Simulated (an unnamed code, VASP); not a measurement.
# Cross-check of KTaO3 between VASP and the unnamed code

Aim: how closely do two programs agree when they are given the same cell, functional and k mesh? The cell is taken from a series of runs on this material, whose earlier steps may have relaxed or scaled it; both programs get it as it stands.

Method: plane waves, with VASP 6.6.1 beside it; zone-centre phonons at PBEsol with D3(BJ), in the unnamed code.

### 1. The starting structure

Symmetry: Pm-3m, No. 221, cubic system. Conventional cell: a = 3.971 Å, b = 3.971 Å, c = 3.971 Å, α = 90.00°, β = 90.00°, γ = 90.00°. Nearest to Ta lie 6 O at 1.99 Å. Nearest to K lie 12 O at 2.81 Å. Nearest to O lie 2 Ta at 1.99 Å and 4 K at 2.81 Å. Farther neighbours and most contacts between anions are not listed.

Structure file:

```cif
data_structure
_symmetry_space_group_name_H-M 'P 1'
_symmetry_Int_Tables_number 1
_cell_length_a 3.9709
_cell_length_b 3.9709
_cell_length_c 3.9709
_cell_angle_alpha 90.000
_cell_angle_beta 90.000
_cell_angle_gamma 90.000
_cell_volume 62.61
loop_
_atom_site_label
_atom_site_type_symbol
_atom_site_fract_x
_atom_site_fract_y
_atom_site_fract_z
_atom_site_occupancy
Ta1 Ta 0.00000 0.00000 0.00000 1
K2 K 0.50000 0.50000 0.50000 1
O3 O 0.00000 0.00000 0.50000 1
O4 O 0.00000 0.50000 0.00000 1
O5 O 0.50000 0.00000 0.00000 1
```

### 2. VASP: zone-centre phonons, PBEsol with D3(BJ)

Second derivatives magnify differences that forces hide, and they need a tight electronic threshold.

Lines of VASP's logs that name or quote its potential files are left out.

INCAR

```
SYSTEM = KTaO3
PREC = Accurate
ENCUT = 520
EDIFF = 1E-08
NELM = 100
ISMEAR = 0
SIGMA = 0.03
LREAL = .FALSE.
ALGO = Normal
GGA = PS
IVDW = 12
NBANDS = 25
LASPH = .TRUE.
LORBIT = 11
LWAVE = .FALSE.
LCHARG = .FALSE.
KPAR = 2
ISIF = 2
IBRION = 6
NFREE = 2
POTIM = 0.015
NSW = 1
```

POSCAR

```
KTaO3
1.0
    3.9708861236      0.0000000000      0.0000000000
    0.0000000000      3.9708861236      0.0000000000
    0.0000000000      0.0000000000      3.9708861236
Ta K O
1 1 3
Direct
    0.0000000000      0.0000000000      0.0000000000
    0.5000000000      0.5000000000      0.5000000000
    0.0000000000      0.0000000000      0.5000000000
    0.0000000000      0.5000000000      0.0000000000
    0.5000000000      0.0000000000      0.0000000000
```

KPOINTS

```
Automatic mesh
0
Gamma
6 6 6
0 0 0
```

PAW data sets: Ta_pv, K_sv and O (PBE family, release 64).

Launch:

```sh
mpirun -np 2 vasp_std
```

Numbers of over 12 decimals in the logs are rounded to 6 here.

The program printed:

```text
[banner, memory and clock lines left out]
running    2 mpi-ranks, on    1 nodes
 distrk:  each k-point on    1 cores,    2 groups
 distr:  one band on    1 cores,    1 groups

 POSCAR found type information on POSCAR TaK O
 POSCAR found :  3 types and       5 ions
|                                                                             |
|               ----> ADVICE to this user running VASP <----                  |
|                                                                             |
|     You enforced a specific xc type in the INCAR file but a different       |
|     [... a line on the potential file left out ...]
|     I HOPE YOU KNOW WHAT YOU ARE DOING!                                     |
|                                                                             |

 LDA part: xc-table for (Slater+PW92), standard interpolation
 POSCAR, INCAR and KPOINTS ok, starting setup
 FFT: planning ... GRIDC
 FFT: planning ... GRID_SOFT
 FFT: planning ... GRID
 WAVECAR not read
 entering main loop
       N       E                     dE             d eps       ncg     rms          rms(c)
DAV:   1     0.323726879680E+03    0.32373E+03   -0.21058E+04  1000   0.152E+03
DAV:   2    -0.323313159791E+02   -0.35606E+03   -0.34758E+03  1201   0.431E+02
DAV:   3    -0.499970122786E+02   -0.17666E+02   -0.17603E+02  1405   0.939E+01
DAV:   4    -0.506733258315E+02   -0.67631E+00   -0.67556E+00  1663   0.115E+01
DAV:   5    -0.506787875872E+02   -0.54618E-02   -0.54612E-02  1358   0.897E-01    0.348E+01
DAV:   6    -0.431466639222E+02    0.75321E+01   -0.35318E+01  1271   0.409E+01    0.141E+01
DAV:   7    -0.429873308212E+02    0.15933E+00   -0.20268E+00  1251   0.909E+00    0.933E+00
DAV:   8    -0.429222342276E+02    0.65097E-01   -0.36004E-01  1344   0.500E+00    0.201E+00
DAV:   9    -0.429114891134E+02    0.10745E-01   -0.29136E-02  1271   0.129E+00    0.262E-01
DAV:  10    -0.429104736550E+02    0.10155E-02   -0.92980E-03  1421   0.656E-01    0.495E-02
DAV:  11    -0.429104865741E+02   -0.12919E-04   -0.49114E-04  1342   0.155E-01    0.286E-02
DAV:  12    -0.429105075662E+02   -0.20992E-04   -0.38558E-05  1510   0.492E-02    0.747E-03
DAV:  13    -0.429105064327E+02    0.11336E-05   -0.45035E-06  1286   0.166E-02    0.544E-03
DAV:  14    -0.429105063009E+02    0.13176E-06   -0.92736E-07  1342   0.594E-03    0.159E-03
DAV:  15    -0.429105063413E+02   -0.40404E-07   -0.11911E-07  1279   0.248E-03    0.531E-04
DAV:  16    -0.429105062990E+02    0.42294E-07   -0.17433E-08  1047   0.994E-04    0.141E-04
DAV:  17    -0.429105062950E+02    0.39868E-08   -0.13034E-09   802   0.284E-04
   1 F= -.44073040E+02 E0= -.44073040E+02  d E =-.321799E-12
[... from here on, the cycles between the ionic steps are left out ...]
   2 F= -.44072675E+02 E0= -.44072675E+02  d E =-.257631E-35
   3 F= -.44072675E+02 E0= -.44072675E+02  d E =-.395221E-30
   4 F= -.44072580E+02 E0= -.44072580E+02  d E =-.774943E-28
   5 F= -.44072580E+02 E0= -.44072580E+02  d E =-.739899E-27
   6 F= -.44072542E+02 E0= -.44072542E+02  d E =-.221186E-26
   7 F= -.44072542E+02 E0= -.44072542E+02  d E =-.289952E-26
   8 F= -.44071519E+02 E0= -.44071519E+02  d E =-.323497E-26
 Finite differences progress:
  Degree of freedom:   4/  4
  Displacement:        1/  2
  Total:               7/  8
 bond charge predicted
       N       E                     dE             d eps       ncg     rms          rms(c)
DAV:   1    -0.429076406475E+02    0.13449E-02   -0.40538E+00  2005   0.108E+01    0.326E-01
DAV:   2    -0.429097822227E+02   -0.21416E-02   -0.51311E-02  2355   0.131E+00    0.166E-01
DAV:   3    -0.429089910789E+02    0.79114E-03   -0.29802E-03  2506   0.345E-01    0.672E-02
DAV:   4    -0.429089902674E+02    0.81149E-06   -0.42021E-04  2474   0.118E-01    0.351E-02
DAV:   5    -0.429089864687E+02    0.37987E-05   -0.15469E-05  2589   0.295E-02    0.156E-02
DAV:   6    -0.429089856158E+02    0.85296E-06   -0.30347E-06  2522   0.141E-02    0.354E-03
DAV:   7    -0.429089855420E+02    0.73769E-07   -0.56006E-07  2425   0.525E-03    0.135E-03
DAV:   8    -0.429089855527E+02   -0.10685E-07   -0.82234E-08  2621   0.206E-03    0.476E-04
DAV:   9    -0.429089855563E+02   -0.36562E-08   -0.11871E-08  1955   0.730E-04
   9 F= -.44071519E+02 E0= -.44071519E+02  d E =-.327194E-26
 Finite differences progress:
  Degree of freedom:   4/  4
  Displacement:        2/  2
  Total:               8/  8
```

Parts of OUTCAR (step 2):

```text
ion  position               nearest neighbor table
   1  0.000  0.000  0.000-   3 1.99   4 1.99   5 1.99   3 1.99   4 1.99   5 1.99   2 3.44   2 3.44
                             2 3.44   2 3.44   2 3.44   2 3.44   2 3.44   2 3.44
   2  0.500  0.500  0.500-   3 2.81   4 2.81   5 2.81   4 2.81   5 2.81   3 2.81   5 2.81   5 2.81
                             3 2.81   4 2.81   4 2.81   3 2.81   1 3.44   1 3.44   1 3.44   1 3.44
   3  0.000  0.000  0.500-   1 1.99   1 1.99   2 2.81   2 2.81   2 2.81   2 2.81
   4  0.000  0.500  0.000-   1 1.99   1 1.99   2 2.81   2 2.81   2 2.81   2 2.81
   5  0.500  0.000  0.000-   1 1.99   1 1.99   2 2.81   2 2.81   2 2.81   2 2.81

  LATTYP: Found a simple cubic cell.
 ALAT       =     3.9708861236

 Subroutine GETGRP returns: Found 48 space group operations
 (whereof 48 operations were pure point group operations)

The static configuration has the point symmetry O_h .

 Found     20 irreducible k-points:

   k-points           NKPTS =     20   k-points in BZ     NKDIM =     20   number of bands    NBANDS=     25

   dimension x,y,z NGX =    30 NGY =   30 NGZ =   30
   dimension x,y,z NGXF=    60 NGYF=   60 NGZF=   60

   ENCUT  =  520.0 eV  38.22 Ry    6.18 a.u.   7.38  7.38  7.38*2*pi/ulx,y,z

   NELECT =      38.0000    total number of electrons

 k-points in reciprocal lattice and weights: Automatic mesh
   0.00000000  0.00000000  0.00000000       0.005
   0.16666667  0.00000000  0.00000000       0.028
   0.33333333  0.00000000  0.00000000       0.028
   0.50000000  0.00000000  0.00000000       0.014
   0.16666667  0.16666667  0.00000000       0.056
   0.33333333  0.16666667  0.00000000       0.111
   0.50000000  0.16666667  0.00000000       0.056
   0.33333333  0.33333333  0.00000000       0.056
   0.50000000  0.33333333  0.00000000       0.056
[...]
0.50000000  0.50000000  0.33333333       0.028
   0.50000000  0.50000000  0.50000000       0.005

 Edisp (eV)   -1.16253

 average (electrostatic) potential at core
       1 -40.2994       2 -32.4335       3 -71.7777       4 -71.7754       5 -71.7754

 E-fermi :   1.9714

 k-point     1 :       0.0000    0.0000    0.0000
  band No.  band energies     occupation
    ...
     15       0.6570      2.00000
     16       0.6591      2.00000
     17       1.1359      2.00000
     18       1.1365      2.00000
     19       1.1365      2.00000
     20       3.8651      0.00000
     21       3.8675      0.00000
     22       3.8675      0.00000
     23       8.3004      0.00000
     24       8.6584      0.00000
    ...

 k-point     2 :       0.1667    0.0000    0.0000
  band No.  band energies     occupation
    ...
     15       0.2461      2.00000
     16       0.4347      2.00000
     17       0.5295      2.00000
     18       1.0179      2.00000
     19       1.0189      2.00000
     20       3.9081      0.00000
     21       4.6949      0.00000
     22       4.6959      0.00000
     23       8.6743      0.00000
     24       8.7524      0.00000
    ...

 k-point     3 :       0.3333    0.0000    0.0000
  band No.  band energies     occupation
    ...
     15      -0.3732      2.00000
     16      -0.2304      2.00000
     17       0.2869      2.00000
     18       0.9321      2.00000
     19       0.9330      2.00000
     20       3.9924      0.00000
     21       6.1161      0.00000
     22       6.1162      0.00000
     23       8.6939      0.00000
     24       9.6871      0.00000
    ...

 POSITION                                       TOTAL-FORCE (eV/Angst)
 -----------------------------------------------------------------------------------
      0.00000      0.00000      0.00000        -0.000000      0.000000     -0.032594
      1.98544      1.98544      1.98544        -0.000000      0.000000     -0.010621
      0.00000      0.00000      1.97044         0.000000      0.000000      0.203324
      0.00000      1.98544      0.00000         0.000000      0.000000     -0.080055
      1.98544      0.00000      0.00000         0.000000      0.000000     -0.080055
 -----------------------------------------------------------------------------------
    total drift:                               -0.000000     -0.000000     -0.000268

  FREE ENERGIE OF THE ION-ELECTRON SYSTEM (eV)
  ---------------------------------------------------
  free  energy   TOTEN  =       -44.0715187988 eV

  energy  without entropy=      -44.0715187988  energy(sigma->0) =      -44.07151880

 Eigenvectors and eigenvalues of the dynamical matrix
 ----------------------------------------------------

   1 f  =   16.597918 THz   104.287795 2PiTHz  553.646951 cm-1    68.643443 meV
             X         Y         Z           dx          dy          dz
      0.000000  0.000000  0.000000    -0.038799    0.003060   -0.000000
      1.985443  1.985443  1.985443    -0.008631    0.000681   -0.000000
      0.000000  0.000000  1.985443    -0.357433    0.028188   -0.000000
      0.000000  1.985443  0.000000    -0.357433   -0.067689    0.000000
      1.985443  0.000000  0.000000     0.858325    0.028188    0.000000

   2 f  =   16.597918 THz   104.287795 2PiTHz  553.646951 cm-1    68.643443 meV
             X         Y         Z           dx          dy          dz
      0.000000  0.000000  0.000000     0.003060    0.038799   -0.000000
      1.985443  1.985443  1.985443     0.000681    0.008631   -0.000000
      0.000000  0.000000  1.985443     0.028188    0.357433    0.000000
      0.000000  1.985443  0.000000     0.028188   -0.858325   -0.000000
      1.985443  0.000000  0.000000    -0.067689    0.357433    0.000000

   3 f  =   16.597918 THz   104.287795 2PiTHz  553.646951 cm-1    68.643443 meV
             X         Y         Z           dx          dy          dz
      0.000000  0.000000  0.000000    -0.000000   -0.000000   -0.038919
      1.985443  1.985443  1.985443    -0.000000   -0.000000   -0.008658
      0.000000  0.000000  1.985443    -0.000000   -0.000000    0.860990
      0.000000  1.985443  0.000000    -0.000000    0.000000   -0.358543
      1.985443  0.000000  0.000000     0.000000   -0.000000   -0.358543

   4 f  =    7.482689 THz    47.015125 2PiTHz  249.595654 cm-1    30.945903 meV
             X         Y         Z           dx          dy          dz
      0.000000  0.000000  0.000000     0.000000   -0.000000   -0.000000
      1.985443  1.985443  1.985443     0.000000    0.000000   -0.000000
      0.000000  0.000000  1.985443    -0.006290   -0.153981    0.000000
      0.000000  1.985443  0.000000     0.006290   -0.000000    0.690109
      1.985443  0.000000  0.000000    -0.000000    0.153981   -0.690109

   5 f  =    7.482689 THz    47.015125 2PiTHz  249.595654 cm-1    30.945903 meV
             X         Y         Z           dx          dy          dz
      0.000000  0.000000  0.000000     0.000000    0.000000    0.000000
      1.985443  1.985443  1.985443    -0.000000   -0.000000   -0.000000
      0.000000  0.000000  1.985443    -0.706128   -0.034404    0.000000
      0.000000  1.985443  0.000000     0.706128    0.000000   -0.014113
      1.985443  0.000000  0.000000     0.000000    0.034404    0.014113

   6 f  =    7.482689 THz    47.015125 2PiTHz  249.595654 cm-1    30.945903 meV
             X         Y         Z           dx          dy          dz
      0.000000  0.000000  0.000000     0.000000   -0.000000    0.000000
      1.985443  1.985443  1.985443    -0.000000    0.000000   -0.000000
      0.000000  0.000000  1.985443     0.036650   -0.689279   -0.000000
      0.000000  1.985443  0.000000    -0.036650   -0.000000   -0.153462
      1.985443  0.000000  0.000000    -0.000000    0.689279    0.153462

   7 f  =    5.610867 THz    35.254117 2PiTHz  187.158377 cm-1    23.204671 meV
             X         Y         Z           dx          dy          dz
      0.000000  0.000000  0.000000     0.103549   -0.172623    0.024321
      1.985443  1.985443  1.985443    -0.454328    0.757395   -0.106710
      0.000000  0.000000  1.985443     0.127291   -0.212202    0.024927
      0.000000  1.985443  0.000000     0.127291   -0.176922    0.029897
      1.985443  0.000000  0.000000     0.106128   -0.212202    0.029897

   8 f  =    5.610867 THz    35.254117 2PiTHz  187.158377 cm-1    23.204671 meV
             X         Y         Z           dx          dy          dz
      0.000000  0.000000  0.000000     0.011867   -0.021242   -0.201297
      1.985443  1.985443  1.985443    -0.052069    0.093202    0.883205
      0.000000  0.000000  1.985443     0.014588   -0.026113   -0.206310
      0.000000  1.985443  0.000000     0.014588   -0.021771   -0.247451
      1.985443  0.000000  0.000000     0.012163   -0.026113   -0.247451

   9 f  =    5.610867 THz    35.254117 2PiTHz  187.158377 cm-1    23.204671 meV
             X         Y         Z           dx          dy          dz
      0.000000  0.000000  0.000000    -0.173924   -0.104224    0.000745
      1.985443  1.985443  1.985443     0.763101    0.457290   -0.003268
      0.000000  0.000000  1.985443    -0.213801   -0.128121    0.000763
      0.000000  1.985443  0.000000    -0.213801   -0.106819    0.000916
      1.985443  0.000000  0.000000    -0.178255   -0.128121    0.000916

  10 f  =    3.092509 THz    19.430807 2PiTHz  103.154994 cm-1    12.789584 meV
             X         Y         Z           dx          dy          dz
      0.000000  0.000000  0.000000     0.018748   -0.018266   -0.534193
      1.985443  1.985443  1.985443    -0.008740    0.008516    0.249038
      0.000000  0.000000  1.985443    -0.017473    0.017024    0.393019
      0.000000  1.985443  0.000000    -0.017473    0.013439    0.497875
      1.985443  0.000000  0.000000    -0.013793    0.017024    0.497875

  11 f  =    3.092509 THz    19.430807 2PiTHz  103.154994 cm-1    12.789584 meV
             X         Y         Z           dx          dy          dz
      0.000000  0.000000  0.000000     0.254255    0.470479   -0.007165
      1.985443  1.985443  1.985443    -0.118532   -0.219335    0.003340
      0.000000  0.000000  1.985443    -0.236969   -0.438493    0.005271
      0.000000  1.985443  0.000000    -0.236969   -0.346142    0.006678
      1.985443  0.000000  0.000000    -0.187062   -0.438493    0.006678

  12 f  =    3.092509 THz    19.430807 2PiTHz  103.154994 cm-1    12.789584 meV
             X         Y         Z           dx          dy          dz
      0.000000  0.000000  0.000000     0.470160   -0.253699    0.025175
      1.985443  1.985443  1.985443    -0.219186    0.118273   -0.011737
      0.000000  0.000000  1.985443    -0.438195    0.236451   -0.018522
      0.000000  1.985443  0.000000    -0.438195    0.186653   -0.023464
      1.985443  0.000000  0.000000    -0.345908    0.236451   -0.023464

  13 f/i=    0.014470 THz     0.090915 2PiTHz    0.482652 cm-1     0.059841 meV
             X         Y         Z           dx          dy          dz
      0.000000  0.000000  0.000000     0.521609    0.629498   -0.054611
      1.985443  1.985443  1.985443     0.243507    0.293874   -0.025495
      0.000000  0.000000  1.985443     0.157034    0.189514   -0.016418
      0.000000  1.985443  0.000000     0.157034    0.189249   -0.016441
      1.985443  0.000000  0.000000     0.156814    0.189514   -0.016441

  14 f/i=    0.014470 THz     0.090915 2PiTHz    0.482652 cm-1     0.059841 meV
             X         Y         Z           dx          dy          dz
      0.000000  0.000000  0.000000    -0.631706    0.517954   -0.063219
      1.985443  1.985443  1.985443    -0.294905    0.241801   -0.029513
      0.000000  0.000000  1.985443    -0.190179    0.155933   -0.019006
      0.000000  1.985443  0.000000    -0.190179    0.155715   -0.019032
      1.985443  0.000000  0.000000    -0.189913    0.155933   -0.019032

  15 f/i=    0.014470 THz     0.090915 2PiTHz    0.482652 cm-1     0.059841 meV
             X         Y         Z           dx          dy          dz
      0.000000  0.000000  0.000000     0.014048   -0.082351   -0.815074
      1.985443  1.985443  1.985443     0.006558   -0.038445   -0.380509
      0.000000  0.000000  1.985443     0.004229   -0.024792   -0.245040
      0.000000  1.985443  0.000000     0.004229   -0.024758   -0.245383
      1.985443  0.000000  0.000000     0.004223   -0.024792   -0.245383

 ELASTIC MODULI CONTR FROM IONIC RELAXATION (kBar)
 Direction    XX          YY          ZZ          XY          YZ          ZX
 --------------------------------------------------------------------------------
 XX           0.0000      0.0000      0.0000      0.0000      0.0000      0.0000
 YY           0.0000      0.0000      0.0000      0.0000      0.0000      0.0000
 ZZ           0.0000      0.0000      0.0000      0.0000      0.0000      0.0000
 XY           0.0000      0.0000      0.0000      0.0000      0.0000      0.0000
 YZ           0.0000      0.0000      0.0000      0.0000      0.0000      0.0000
 ZX           0.0000      0.0000      0.0000      0.0000      0.0000      0.0000
 --------------------------------------------------------------------------------

 total charge
# of ion       s       p       d       tot
------------------------------------------
    1        0.354   6.372   2.094   8.819
    2        1.961   5.588   0.051   7.599
    3        1.559   3.509   0.000   5.067
    4        1.559   3.509   0.000   5.067
    5        1.559   3.509   0.000   5.067
--------------------------------------------------
tot          6.990  22.486   2.145  31.621

[... 3 further parts left out ...]
```

CONTCAR:

```
KTaO3
   1.00000000000000
     3.9708861236000002    0.0000000000000000    0.0000000000000000
     0.0000000000000000    3.9708861236000002    0.0000000000000000
     0.0000000000000000    0.0000000000000000    3.9708861236000002
  Ta              K               O
     1     1     3
Direct
     0.0000000000000000    0.0000000000000000    0.0000000000000000
     0.5000000000000000    0.5000000000000000    0.5000000000000000
     0.0000000000000000    0.0000000000000000    0.4962225056239082
     0.0000000000000000    0.5000000000000000    0.0000000000000000
     0.5000000000000000    0.0000000000000000    0.0000000000000000
```

The last energy, forces, stress and levels in OUTCAR belong to the last displaced cell, not to the cell of POSCAR. The PAW data sets were made with PBE, which is usual practice but a small mismatch for other functionals.

(Continued in part 2 of 2.)

[Lines on the potential files, build, host, timing and source positions are cut from VASP's logs without a mark.]

[Logs are printed without paths, hosts, clocks, repeated set-up lines and the standing remarks that a program may print on its own settings, such as how far it seeks lower states.]

[Hosts, paths, dates, database ids (printed as entryN), source tags and the programs' standing remarks are cut or masked in the printed files.]
